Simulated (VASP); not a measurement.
# YbTl3 (Pm-3m) in VASP: single point with r2SCAN

Aim: the single point of YbTl3 with r2SCAN.

All numbers are computed with VASP 6.6.1; they aren't measurements. Logs are shortened: lines on timing, memory, paths and dates and some standing lists are left out, and cuts for length are marked.

## (1) The cell of the first run

It takes space group Pm-3m (No. 221, cubic). The conventional cell has a = 4.767 Å, b = 4.767 Å, c = 4.767 Å, α = 90.00°, β = 90.00°, γ = 90.00°. Around Yb (site symmetry m-3m) lie 12 Tl at 3.37 Å. Tl (site symmetry 4/mmm) has 4 Yb at 3.37 Å and 8 Tl at 3.37 Å as nearest neighbours.

## (2) Single point, r2SCAN

The input, POSCAR:

```
YbTl3
1.0
    4.7674202699      0.0000000000      0.0000000000
    0.0000000000      4.7674202699      0.0000000000
    0.0000000000      0.0000000000      4.7674202699
Yb Tl
1 3
Direct
    0.0000000000      0.0000000000      0.0000000000
    0.0000000000      0.5000000000      0.5000000000
    0.5000000000      0.0000000000      0.5000000000
    0.5000000000      0.5000000000      0.0000000000
```

The input, INCAR.step1:

```
ALGO = Normal ; EDIFF = 1E-4
ENCUT = 520 ; GGA = PE
ISMEAR = -1 ; LASPH = True
LCHARG = False ; LREAL = False
LWAVE = True ; NBANDS = 40
NELM = 100 ; PREC = Accurate
SIGMA = 0.05
```

The input, INCAR.step2:

```
ALGO = Normal ; EDIFF = 1E-7
ENCUT = 520 ; ISIF = 2
ISMEAR = -1 ; ISTART = 1
LASPH = True ; LCHARG = False
LMIXTAU = True ; LREAL = False
LWAVE = False ; METAGGA = R2SCAN
NBANDS = 40 ; NELM = 100
PREC = Accurate ; SIGMA = 0.05
```

The input, KPOINTS:

```
k-points
0
Gamma
  7 7 7
```

Potentials or basis: VASP PAW PBE potentials, release 64 (Yb, Tl_d).

Launch:

```bash
$ cat potpaw_PBE.64/Yb/POTCAR potpaw_PBE.64/Tl_d/POTCAR > POTCAR
$ cp INCAR.step1 INCAR
$ mpirun -np 1 vasp_std > vasp.out
$ cp INCAR.step2 INCAR
$ mpirun -np 1 vasp_std > vasp.out
```

OUTCAR:

```text
EDIFF = 1E-7
   ENCUT = 520
   ISIF = 2
   ISMEAR = -1
   ISTART = 1
   LASPH = True
   LREAL = False
   METAGGA = R2SCAN
   NELM = 100
   PREC = Accurate

 ion  position               nearest neighbor table
   1  0.000  0.000  0.000-   2 3.37   3 3.37   4 3.37   2 3.37   3 3.37   2 3.37   4 3.37   2 3.37
                             3 3.37   4 3.37   3 3.37   4 3.37
   2  0.000  0.500  0.500-   1 3.37   3 3.37   4 3.37   1 3.37   4 3.37   1 3.37   3 3.37   1 3.37
                             3 3.37   4 3.37   4 3.37   3 3.37
   3  0.500  0.000  0.500-   1 3.37   2 3.37   4 3.37   1 3.37   4 3.37   2 3.37   4 3.37   4 3.37
                             1 3.37   2 3.37   1 3.37   2 3.37
   4  0.500  0.500  0.000-   1 3.37   2 3.37   3 3.37   2 3.37   3 3.37   1 3.37   3 3.37   3 3.37
                             1 3.37   2 3.37   2 3.37   1 3.37

  LATTYP: Found a simple cubic cell.
 ALAT       =     4.7674202699

  Lattice vectors:

 A1 = (   4.7674202699,   0.0000000000,   0.0000000000)
 A2 = (   0.0000000000,   4.7674202699,   0.0000000000)
 A3 = (   0.0000000000,   0.0000000000,   4.7674202699)

Analysis of symmetry for initial positions (statically):
=====================================================================
 Subroutine PRICEL returns:
 Original cell was already a primitive cell.

 Routine SETGRP: Setting up the symmetry group for a
 simple cubic supercell.

 Subroutine GETGRP returns: Found 48 space group operations
 (whereof 48 operations were pure point group operations)
 out of a pool of 48 trial point group operations.

The static configuration has the point symmetry O_h .

Analysis of symmetry for dynamics (positions and initial velocities):
=====================================================================
 Subroutine PRICEL returns:
 Original cell was already a primitive cell.

 Routine SETGRP: Setting up the symmetry group for a
 simple cubic supercell.

 Subroutine GETGRP returns: Found 48 space group operations
 (whereof 48 operations were pure point group operations)
 out of a pool of 48 trial point group operations.

The dynamic configuration has the point symmetry O_h .

 Subroutine INISYM returns: Found 48 space group operations
 (whereof 48 operations are pure point group operations),
 and found     1 'primitive' translations

----------------------------------------------------------------------------------------
[... 91 lines left out ...]
   NELM   =    100;   NELMIN=  2; NELMDL=  0     # of ELM steps
   EDIFF  = 0.1E-06   stopping-criterion for ELM
   LREAL  =      F    real-space projection
   EDIFFG = 0.1E-05   stopping-criterion for IOM
   NSW    =      0    number of steps for IOM
   IBRION =     -1    ionic relax: 0-MD 1-quasi-New 2-CG
   NFREE  =      0    steps in history (QN), initial steepest desc. (CG)
   ISIF   =      2    stress and relaxation
   ISYM   =      2    0-nonsym 1-usesym 2-fastsym
   POTIM  = 0.5000    time-step for ionic-motion
   TEBEG  =    0.0;   TEEND  =   0.0 temperature during run
   PSTRESS=    0.0 pullay stress
   NELECT =      63.0000    total number of electrons
   NUPDOWN=      -1.0000    fix difference up-down
   EMIN   =  10.00;   EMAX   =-10.00  energy-range for DOS
   EFERMI =   0.00;   METHOD = LEGACY
   ISMEAR =    -1;   SIGMA  =   0.05  broadening in eV -4-tet -1-fermi 0-gaus
   EFERMI_NEDOS =   21; number of points for ismear=-14 and -15
   IALGO  =     38    algorithm
   IMIX   =      4    mixing-type and parameters
     AMIX     =   0.40;   BMIX     =  1.00
     AMIX_MAG =   1.60;   BMIX_MAG =  1.00
  volume/ion in A,a.u.               =      27.09       182.80
  Fermi-wavevector in a.u.,A,eV,Ry     =   1.366380  2.582084 25.402009  1.866995
  Thomas-Fermi vector in A             =   2.492526
   LORBIT       =      0    0 simple, 1 ext, 2 COOP (PROOUT), +10 PAW based schemes
   METAGGA = R2SCAN    functional components
   LHFCALC =     F    Hartree Fock is set to
   AEXX    =    0.0000 exact exchange contribution
   IVDW    =     0    specifies the selected vdW correction
   LEPSILON=     F    determine dielectric tensor
   LRPA    =     F    only Hartree local field effects (RPA)
 non-spin polarized calculation
  energy-cutoff  :      520.00
  volume of cell :      108.36
 maximum number of plane-waves:      2947
 NGX is ok and might be reduce to    36
   NGX = 17   NGY = 17   NGZ = 17

 number of electron      63.0000038 magnetization

 Free energy of the ion-electron system (eV)
  ---------------------------------------------------
  ext. energy  EPLUGINS =         0.00000000
  ---------------------------------------------------
  free energy    TOTEN  =      -196.22411939 eV

  energy without entropy =     -196.20051012  energy(sigma->0) =     -196.21231475

 E-fermi :   5.9365     XC(G=0): -11.3184

 val. band max:        5.8908738204   @ k =   0.4286   0.1429   0.1429
 cond. band min:       6.0846886756   @ k =   0.4286   0.2857   0.2857
 fundamental gap:      0.1938148551
 Fermi energy:         5.9365020827

 k-point     1 :       0.0000    0.0000    0.0000
  band No.  band energies     occupation
      1     -47.4245      2.00000
      2     -19.1624      2.00000
      3     -19.1624      2.00000
      4     -19.1624      2.00000
      5      -6.5034      2.00000
      6      -6.4958      2.00000
[... 849 lines left out ...]
     39      11.4649      0.00000
     40      14.2932      0.00000

------------------------ aborting loop because EDIFF is reached ----------------------------------------

  FORCE on cell =-STRESS in cart. coord.  units (eV):
  Direction    XX          YY          ZZ          XY          YZ          ZX
  --------------------------------------------------------------------------------------
  -------------------------------------------------------------------------------------
  Total       -0.1004527     -0.1004527     -0.1004527     -0.0000000      0.0000000      0.0000000
  in kB       -1.4853266     -1.4853266     -1.4853266     -0.0000000      0.0000000      0.0000000
  external PRESSURE =      -1.4853266 kB  Pullay stress =       0.0000000 kB

 VOLUME and BASIS-vectors are now :
 -----------------------------------------------------------------------------
  energy-cutoff  :      520.00
  volume of cell :      108.36
      direct lattice vectors                 reciprocal lattice vectors
     4.767420270  0.000000000  0.000000000     0.209757047  0.000000000  0.000000000
     0.000000000  4.767420270  0.000000000     0.000000000  0.209757047  0.000000000
     0.000000000  0.000000000  4.767420270     0.000000000  0.000000000  0.209757047

 POSITION                                       TOTAL-FORCE (eV/Angst)
 -----------------------------------------------------------------------------------
      0.00000      0.00000      0.00000         0.000000      0.000000      0.000000
      0.00000      2.38371      2.38371         0.000000      0.000000      0.000000
      2.38371      0.00000      2.38371         0.000000      0.000000      0.000000
      2.38371      2.38371      0.00000         0.000000      0.000000      0.000000
 -----------------------------------------------------------------------------------
    total drift:                                0.000000      0.000000      0.000000

  FREE ENERGIE OF THE ION-ELECTRON SYSTEM (eV)
  ---------------------------------------------------
  free  energy   TOTEN  =      -196.2241193881 eV

  energy  without entropy=     -196.2005101199  energy(sigma->0) =     -196.21231475
```

OSZICAR.step1:

```text
N       E                     dE             d eps       ncg     rms          rms(c)
DAV:   1     0.461050661679E+03    0.46105E+03   -0.27815E+04  2448   0.897E+03
DAV:   2     0.355829484638E+02   -0.42547E+03   -0.40434E+03  2512   0.108E+03
DAV:   3    -0.584320516167E+01   -0.41426E+02   -0.40669E+02  2280   0.163E+02
[... 14 lines left out ...]
DAV:  18    -0.110581589532E+02   -0.23961E-03   -0.10439E-03  2024   0.191E-01    0.102E+00
DAV:  19    -0.110577297117E+02    0.42924E-03   -0.12953E-04  1240   0.182E-01    0.762E-01
DAV:  20    -0.110570473995E+02    0.68231E-03   -0.73943E-04  1712   0.371E-01    0.245E-01
DAV:  21    -0.110568416480E+02    0.20575E-03   -0.53665E-04  1608   0.327E-01    0.741E-02
DAV:  22    -0.110568286259E+02    0.13022E-04   -0.13043E-04  1040   0.189E-01
   1 F= -.11056829E+02 E0= -.11043524E+02  d E =-.266098E-01
```

Run time: 6.4 min. Hardware: 1 thread of Intel Xeon Platinum 8488C (Sapphire Rapids), shared host; peak memory 0.28 GiB.

Results:

```
Free energy            : -196.2241 eV
Pressure               : -0.1 GPa
Band gap on the k mesh : none (metal or under the smearing width)
```

Caveat: the PAW data sets were made with another functional, which shifts forces and pressure a little; without U or exact exchange the f levels are misplaced, which can shift volumes. Spin polarisation is off, so any magnetic state and its effect on volume and gap are missing.
